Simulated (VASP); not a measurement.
# Shielding tensors and field gradients of Na2Te, part 2 of 3

What are the shielding tensors of Na2Te? The cell is of the fluorite type, one of the forms listed for this formula. The start is a cell from a database of measured crystal structures.

VASP 6.6.1, plane waves and PAW; the level of theory is named at each step.

So far. Step 2 (Ground state): The cell has a gap of 1.85 eV on this mesh. Spin-orbit coupling is left out, which can shift or reorder these edges.

The database entry behind the starting cell differs from later determinations by our own check (0.1 to 0.3 % short, probably kX units), so it need not match the best structure at ambient conditions.

## (3) Shielding tensors

This step: chemical shifts by linear response (GIPAW), LDA; plane waves and PAW (Te, Na_pv) (VASP 6.6.1).

LCHIMAG computes the induced currents by linear response. It needs tightly converged orbitals and a cutoff well above the default; LEFG adds the field gradients at no cost.

The input, INCAR:

```
SYSTEM = Na2Te
PREC = Accurate
ENCUT = 370
EDIFF = 1E-09
NELM = 100
ISMEAR = 0
SIGMA = 0.01
LREAL = .FALSE.
ALGO = Normal
GGA = CA
NBANDS = 16
LWAVE = .FALSE.
LCHARG = .FALSE.
KPAR = 2
LCHIMAG = .TRUE.
LEFG = .TRUE.
DQ = 0.001
ICHIBARE = 1
LNMR_SYM_RED = .TRUE.
```

The input, POSCAR:

```
Na2Te
1.0
    0.0000000000      3.6570000000      3.6570000000
    3.6570000000      0.0000000000      3.6570000000
    3.6570000000      3.6570000000      0.0000000000
Te Na
1 2
Direct
    0.0000000000      0.0000000000      0.0000000000
    0.7500000000      0.7500000000      0.7500000000
    0.2500000000      0.2500000000      0.2500000000
```

The input, KPOINTS:

```
Automatic mesh
0
Gamma
10 10 10
0 0 0
```

Potentials, in the order of the species: Te and Na_pv (LDA family, release 64).

The run is started by

```sh
> mpirun -np 2 vasp_std
```

Output:

```text
[banner, memory and clock lines left out]
running    2 mpi-ranks, on    1 nodes
 distrk:  each k-point on    1 cores,    2 groups
 distr:  one band on    1 cores,    1 groups

 POSCAR found type information on POSCAR TeNa
 POSCAR found :  2 types and       3 ions
 LDA part: xc-table for (Slater(with rela. corr.)+CA(PZ))
 , standard interpolation
 POSCAR, INCAR and KPOINTS ok, starting setup
 FFT: planning ... GRIDC
 FFT: planning ... GRID_SOFT
 FFT: planning ... GRID
 WAVECAR not read
 entering main loop
       N       E                     dE             d eps       ncg     rms          rms(c)
DAV:   1     0.117802010518E+03    0.11780E+03   -0.84471E+03  1536   0.905E+02
DAV:   2    -0.356563072169E+01   -0.12137E+03   -0.11901E+03  1704   0.271E+02
DAV:   3    -0.973073418696E+01   -0.61651E+01   -0.61556E+01  1880   0.704E+01
DAV:   4    -0.982034465340E+01   -0.89610E-01   -0.89601E-01  1872   0.908E+00
DAV:   5    -0.982341379171E+01   -0.30691E-02   -0.30691E-02  2096   0.150E+00    0.254E+00
DAV:   6    -0.950771751879E+01    0.31570E+00   -0.46043E-01  1784   0.308E+00    0.156E+00
DAV:   7    -0.945128047494E+01    0.56437E-01   -0.21794E-01  1832   0.172E+00    0.823E-01
DAV:   8    -0.945125839538E+01    0.22080E-04   -0.12035E-02  1576   0.881E-01    0.174E-01
DAV:   9    -0.945084860681E+01    0.40979E-03   -0.11867E-03  1792   0.274E-01    0.672E-02
DAV:  10    -0.945097003825E+01   -0.12143E-03   -0.23765E-04  1640   0.119E-01    0.371E-02
DAV:  11    -0.945096923462E+01    0.80364E-06   -0.11238E-05  1960   0.373E-02    0.163E-02
DAV:  12    -0.945097007355E+01   -0.83893E-06   -0.29291E-06  1624   0.208E-02    0.355E-03
DAV:  13    -0.945096992791E+01    0.14564E-06   -0.47780E-07  1920   0.310E-03    0.122E-03
DAV:  14    -0.945096992780E+01    0.11210E-09   -0.11134E-07  1752   0.123E-03    0.788E-04
DAV:  15    -0.945096992550E+01    0.22937E-08   -0.10431E-08  1848   0.616E-04    0.232E-04
DAV:  16    -0.945096992556E+01   -0.56616E-10   -0.62808E-10  1392   0.149E-04
ion   1
     0.0000000    -0.0000000    -0.0000000    -0.0000000     0.0000000     0.0000000
     0.0000585    -0.0000000    -0.0000000    -0.0000000     0.0000000     0.0000000
     0.0000806    -0.0000000    -0.0000000    -0.0000000     0.0000000     0.0000000
     0.0001110    -0.0000000    -0.0000000    -0.0000000     0.0000000     0.0000000
     0.0001528    -0.0000000    -0.0000000    -0.0000000     0.0000000     0.0000000

     0.0000000    -0.0000000    -0.0000000    -0.0000000     0.0000000     0.0000000
     0.0000585    -0.0000000    -0.0000000    -0.0000000     0.0000000     0.0000000
     0.0000806    -0.0000000    -0.0000000    -0.0000000     0.0000000     0.0000000
     0.0001110    -0.0000000    -0.0000000    -0.0000000     0.0000000     0.0000000
     0.0001528    -0.0000000    -0.0000000    -0.0000000     0.0000000     0.0000000

ion   2
     0.0000000    -0.0000000     0.0000000    -0.0000000     0.0000000    -0.0000000
     0.0000330    -0.0000000     0.0000000    -0.0000000     0.0000000    -0.0000000
     0.0000455    -0.0000000     0.0000000    -0.0000000     0.0000000    -0.0000000
     0.0000627    -0.0000000     0.0000000    -0.0000000     0.0000000    -0.0000000
     0.0000863    -0.0000000     0.0000000    -0.0000000     0.0000000    -0.0000000

     0.0000000    -0.0000000     0.0000000    -0.0000000     0.0000000    -0.0000000
     0.0000330    -0.0000000     0.0000000    -0.0000000     0.0000000    -0.0000000
     0.0000455    -0.0000000     0.0000000    -0.0000000     0.0000000    -0.0000000
     0.0000627    -0.0000000     0.0000000    -0.0000000     0.0000000    -0.0000000
     0.0000863    -0.0000000     0.0000000    -0.0000000     0.0000000    -0.0000000

ion   3
     0.0000000    -0.0000000     0.0000000     0.0000000     0.0000000    -0.0000000
     0.0000330    -0.0000000     0.0000000     0.0000000     0.0000000    -0.0000000
     0.0000455    -0.0000000     0.0000000     0.0000000     0.0000000    -0.0000000
     0.0000627    -0.0000000     0.0000000     0.0000000     0.0000000    -0.0000000
     0.0000863    -0.0000000     0.0000000     0.0000000     0.0000000    -0.0000000

     0.0000000    -0.0000000     0.0000000     0.0000000     0.0000000    -0.0000000
     0.0000330    -0.0000000     0.0000000     0.0000000     0.0000000    -0.0000000
     0.0000455    -0.0000000     0.0000000     0.0000000     0.0000000    -0.0000000
     0.0000627    -0.0000000     0.0000000     0.0000000     0.0000000    -0.0000000
     0.0000863    -0.0000000     0.0000000     0.0000000     0.0000000    -0.0000000

   1 F= -.94509699E+01 E0= -.94509699E+01  d E =-.614995E-23
DAV:   1    -0.288381741454E+03   -0.28838E+03    0.00000E+00     0   0.000E+00
DAV:   2    -0.288381741454E+03    0.00000E+00    0.00000E+00     0   0.000E+00
BDIR= 1  IDIR= 2  IQ= -1
DAV:   1    -0.576761960479E+03   -0.57676E+03   -0.24094E-02  1912   0.889E-01
DAV:   2    -0.576762045314E+03   -0.84835E-04   -0.84835E-04  1544   0.200E-01
DAV:   3    -0.576762047243E+03   -0.19296E-05   -0.19297E-05  2328   0.330E-02
DAV:   4    -0.576762047256E+03   -0.12581E-07   -0.12517E-07  1848   0.232E-03
DAV:   5    -0.576762047257E+03   -0.53376E-09   -0.53685E-09  1840   0.447E-04
       N       E                     dE             d eps       ncg     rms
RMM:   1    -0.590975629772E+02   -0.59098E+02   -0.54910E+02  2543   0.109E+02
RMM:   2    -0.610674105254E+02   -0.19698E+01   -0.67329E+00  2721   0.184E+01
RMM:   3    -0.612050511678E+02   -0.13764E+00   -0.94543E-01  2868   0.744E+00
RMM:   4    -0.612170056418E+02   -0.11954E-01   -0.84802E-02  2925   0.211E+00
RMM:   5    -0.612177062715E+02   -0.70063E-03   -0.20870E-03  2946   0.345E-01
RMM:   6    -0.612177369921E+02   -0.30721E-04   -0.12737E-04  2930   0.806E-02
RMM:   7    -0.612177392676E+02   -0.22755E-05   -0.91334E-06  3001   0.195E-02
RMM:   8    -0.612177394407E+02   -0.17311E-06   -0.45544E-07  2923   0.435E-03
RMM:   9    -0.612177394532E+02   -0.12449E-07   -0.44811E-08  2751   0.123E-03
RMM:  10    -0.612177394542E+02   -0.10645E-08   -0.32368E-09  2547   0.362E-04
RMM:  11    -0.612177394543E+02   -0.81293E-10   -0.32083E-10  2126   0.122E-04
BDIR= 1  IDIR= 2  IQ=  0
DAV:   1    -0.576763492909E+03   -0.57676E+03   -0.29505E-11   920   0.366E-05
DAV:   2    -0.576763492909E+03    0.28649E-10   -0.41032E-12   920   0.187E-05
       N       E                     dE             d eps       ncg     rms
RMM:   1    -0.591214705873E+02   -0.59121E+02   -0.54927E+02  2541   0.109E+02
RMM:   2    -0.610970862129E+02   -0.19756E+01   -0.67430E+00  2698   0.184E+01
RMM:   3    -0.612352779999E+02   -0.13819E+00   -0.94665E-01  2838   0.744E+00
[...]
N       E                     dE             d eps       ncg     rms
RMM:   1    -0.654205508156E+02   -0.65421E+02   -0.57193E+02  2600   0.114E+02
RMM:   2    -0.680716361919E+02   -0.26511E+01   -0.87091E+00  2755   0.194E+01
RMM:   3    -0.682486339018E+02   -0.17700E+00   -0.98330E-01  2925   0.755E+00
RMM:   4    -0.682601488595E+02   -0.11515E-01   -0.66391E-02  2936   0.187E+00
RMM:   5    -0.682608941911E+02   -0.74533E-03   -0.25609E-03  3005   0.375E-01
RMM:   6    -0.682609357304E+02   -0.41539E-04   -0.13463E-04  2951   0.812E-02
RMM:   7    -0.682609389494E+02   -0.32190E-05   -0.13188E-05  3044   0.238E-02
RMM:   8    -0.682609392338E+02   -0.28442E-06   -0.66473E-07  3015   0.527E-03
RMM:   9    -0.682609392545E+02   -0.20676E-07   -0.69776E-08  2905   0.150E-03
RMM:  10    -0.682609392564E+02   -0.18861E-08   -0.50364E-09  2673   0.431E-04
RMM:  11    -0.682609392565E+02   -0.16485E-09   -0.57176E-10  2311   0.143E-04
BDIR= 3  IDIR= 1  IQ=  0
DAV:   1    -0.576763492909E+03   -0.57676E+03   -0.29855E-11   920   0.366E-05
DAV:   2    -0.576763492909E+03   -0.72305E-10   -0.45443E-12   920   0.187E-05
       N       E                     dE             d eps       ncg     rms
RMM:   1    -0.654297666582E+02   -0.65430E+02   -0.57185E+02  2604   0.114E+02
RMM:   2    -0.680801010320E+02   -0.26503E+01   -0.87098E+00  2740   0.194E+01
RMM:   3    -0.682568650405E+02   -0.17676E+00   -0.98308E-01  2903   0.755E+00
RMM:   4    -0.682683417345E+02   -0.11477E-01   -0.66300E-02  2908   0.187E+00
RMM:   5    -0.682690823974E+02   -0.74066E-03   -0.25516E-03  2964   0.375E-01
RMM:   6    -0.682691235016E+02   -0.41104E-04   -0.13371E-04  2913   0.811E-02
RMM:   7    -0.682691266739E+02   -0.31722E-05   -0.13115E-05  3014   0.239E-02
RMM:   8    -0.682691269539E+02   -0.28004E-06   -0.66413E-07  2968   0.529E-03
RMM:   9    -0.682691269742E+02   -0.20310E-07   -0.69329E-08  2865   0.151E-03
RMM:  10    -0.682691269761E+02   -0.18621E-08   -0.50563E-09  2637   0.433E-04
RMM:  11    -0.682691269762E+02   -0.16287E-09   -0.56808E-10  2280   0.144E-04
BDIR= 3  IDIR= 1  IQ=  1
DAV:   1    -0.576769766302E+03   -0.57677E+03   -0.23659E-02  1872   0.889E-01
DAV:   2    -0.576769852282E+03   -0.85980E-04   -0.85980E-04  1544   0.197E-01
DAV:   3    -0.576769854328E+03   -0.20462E-05   -0.20462E-05  2296   0.333E-02
DAV:   4    -0.576769854346E+03   -0.17900E-07   -0.17892E-07  1824   0.289E-03
DAV:   5    -0.576769854347E+03   -0.82298E-09   -0.83108E-09  1920   0.577E-04
       N       E                     dE             d eps       ncg     rms
RMM:   1    -0.654371761153E+02   -0.65437E+02   -0.57177E+02  2605   0.114E+02
RMM:   2    -0.680865098675E+02   -0.26493E+01   -0.87082E+00  2759   0.194E+01
RMM:   3    -0.682630172721E+02   -0.17651E+00   -0.98282E-01  2927   0.755E+00
RMM:   4    -0.682744568911E+02   -0.11440E-01   -0.66201E-02  2932   0.187E+00
RMM:   5    -0.682751948028E+02   -0.73791E-03   -0.25566E-03  3007   0.376E-01
RMM:   6    -0.682752356439E+02   -0.40841E-04   -0.13286E-04  2947   0.807E-02
RMM:   7    -0.682752387382E+02   -0.30943E-05   -0.12625E-05  3039   0.234E-02
RMM:   8    -0.682752390117E+02   -0.27346E-06   -0.65682E-07  3005   0.527E-03
RMM:   9    -0.682752390316E+02   -0.19978E-07   -0.68321E-08  2891   0.151E-03
RMM:  10    -0.682752390335E+02   -0.18338E-08   -0.50046E-09  2665   0.432E-04
RMM:  11    -0.682752390336E+02   -0.16736E-09   -0.57443E-10  2306   0.144E-04
BDIR= 3  IDIR= 2  IQ= -1
DAV:   1    -0.576761960479E+03   -0.57676E+03   -0.24094E-02  1912   0.889E-01
DAV:   2    -0.576762045314E+03   -0.84835E-04   -0.84835E-04  1544   0.200E-01
DAV:   3    -0.576762047244E+03   -0.19297E-05   -0.19297E-05  2328   0.330E-02
DAV:   4    -0.576762047256E+03   -0.12495E-07   -0.12517E-07  1848   0.232E-03
DAV:   5    -0.576762047257E+03   -0.57753E-09   -0.53683E-09  1840   0.447E-04
       N       E                     dE             d eps       ncg     rms
RMM:   1    -0.645562046500E+02   -0.64556E+02   -0.56946E+02  2571   0.114E+02
RMM:   2    -0.671674231440E+02   -0.26112E+01   -0.82661E+00  2711   0.193E+01
RMM:   3    -0.673359647628E+02   -0.16854E+00   -0.99192E-01  2890   0.749E+00
RMM:   4    -0.673473481825E+02   -0.11383E-01   -0.66117E-02  2886   0.185E+00
RMM:   5    -0.673480882772E+02   -0.74009E-03   -0.26564E-03  2965   0.387E-01
RMM:   6    -0.673481298546E+02   -0.41577E-04   -0.13452E-04  2892   0.806E-02
RMM:   7    -0.673481329534E+02   -0.30988E-05   -0.12437E-05  3002   0.234E-02
RMM:   8    -0.673481332325E+02   -0.27906E-06   -0.65859E-07  2945   0.529E-03
RMM:   9    -0.673481332520E+02   -0.19524E-07   -0.67008E-08  2816   0.149E-03
RMM:  10    -0.673481332538E+02   -0.17976E-08   -0.49036E-09  2596   0.426E-04
RMM:  11    -0.673481332540E+02   -0.16432E-09   -0.56016E-10  2223   0.142E-04
BDIR= 3  IDIR= 2  IQ=  0
DAV:   1    -0.576763492909E+03   -0.57676E+03   -0.29517E-11   920   0.366E-05
DAV:   2    -0.576763492909E+03    0.44338E-11   -0.36091E-12   920   0.187E-05
       N       E                     dE             d eps       ncg     rms
RMM:   1    -0.644980700536E+02   -0.64498E+02   -0.56918E+02  2572   0.114E+02
RMM:   2    -0.671022768728E+02   -0.26042E+01   -0.82515E+00  2686   0.193E+01
RMM:   3    -0.672705569489E+02   -0.16828E+00   -0.99182E-01  2867   0.750E+00
RMM:   4    -0.672821075382E+02   -0.11551E-01   -0.68216E-02  2863   0.189E+00
RMM:   5    -0.672828588402E+02   -0.75130E-03   -0.26495E-03  2925   0.387E-01
RMM:   6    -0.672829010406E+02   -0.42200E-04   -0.14018E-04  2873   0.832E-02
RMM:   7    -0.672829042380E+02   -0.31974E-05   -0.13123E-05  2980   0.240E-02
RMM:   8    -0.672829045259E+02   -0.28795E-06   -0.67718E-07  2914   0.537E-03
RMM:   9    -0.672829045459E+02   -0.19949E-07   -0.68457E-08  2792   0.151E-03
RMM:  10    -0.672829045477E+02   -0.18292E-08   -0.49827E-09  2582   0.429E-04
RMM:  11    -0.672829045479E+02   -0.16053E-09   -0.55960E-10  2208   0.142E-04
BDIR= 3  IDIR= 2  IQ=  1
DAV:   1    -0.576765063229E+03   -0.57677E+03   -0.24086E-02  1920   0.889E-01
DAV:   2    -0.576765147973E+03   -0.84744E-04   -0.84744E-04  1536   0.200E-01
DAV:   3    -0.576765149921E+03   -0.19486E-05   -0.19486E-05  2320   0.333E-02
DAV:   4    -0.576765149934E+03   -0.12785E-07   -0.12808E-07  1832   0.234E-03
DAV:   5    -0.576765149935E+03   -0.53819E-09   -0.54632E-09  1880   0.451E-04
       N       E                     dE             d eps       ncg     rms
RMM:   1    -0.644386766370E+02   -0.64439E+02   -0.56889E+02  2567   0.114E+02
RMM:   2    -0.670358023043E+02   -0.25971E+01   -0.82368E+00  2703   0.193E+01
RMM:   3    -0.672038540224E+02   -0.16805E+00   -0.99191E-01  2883   0.751E+00
RMM:   4    -0.672154331920E+02   -0.11579E-01   -0.68454E-02  2893   0.190E+00
RMM:   5    -0.672161877401E+02   -0.75455E-03   -0.26555E-03  2958   0.387E-01
RMM:   6    -0.672162303094E+02   -0.42569E-04   -0.14142E-04  2900   0.835E-02
RMM:   7    -0.672162335429E+02   -0.32335E-05   -0.13175E-05  2998   0.240E-02
RMM:   8    -0.672162338347E+02   -0.29183E-06   -0.68115E-07  2961   0.537E-03
RMM:   9    -0.672162338550E+02   -0.20243E-07   -0.68717E-08  2836   0.150E-03
RMM:  10    -0.672162338568E+02   -0.18456E-08   -0.49552E-09  2605   0.427E-04
RMM:  11    -0.672162338570E+02   -0.16085E-09   -0.55301E-10  2227   0.141E-04
       N       E                     dE             d eps       ncg     rms
RLQ:   1    -0.170408682041E+01   -0.17041E+01   -0.10640E+02  1865   0.108E+02
RLQ:   2    -0.171265794018E+01   -0.85711E-02   -0.19142E-02  2375   0.654E-01
RLQ:   3    -0.171310406159E+01   -0.44612E-03   -0.15226E-03  2657   0.196E-01
RLQ:   4    -0.171313634271E+01   -0.32281E-04   -0.58159E-05  2714   0.414E-02
RLQ:   5    -0.171313812124E+01   -0.17785E-05   -0.52501E-06  2691   0.108E-02
RLQ:   6    -0.171313829873E+01   -0.17749E-06   -0.41806E-07  2550   0.310E-03
RLQ:   7    -0.171313831772E+01   -0.18990E-07   -0.56773E-08  2214   0.922E-04
RLQ:   8    -0.171313831997E+01   -0.22513E-08   -0.45719E-09  1913   0.297E-04
RLQ:   9    -0.171313832020E+01   -0.22586E-09   -0.64940E-10  1575   0.111E-04
```

Elapsed: 7.1 min, on 2 MPI ranks of Intel Xeon Platinum 8375C at 2.90GHz (Ice Lake), shared host; peak memory 0.67 GiB.

(Continued in part 3 of 3.)

[Lines on the potential files, build, host, timing and source positions are cut from VASP's logs without a mark.]

[Logs are printed without paths, hosts, clocks, repeated set-up lines and the standing remarks that a program may print on its own settings, such as how far it seeks lower states.]

[Hosts, paths, dates, database ids (printed as entryN), source tags and the programs' standing remarks are cut or masked in the printed files.]
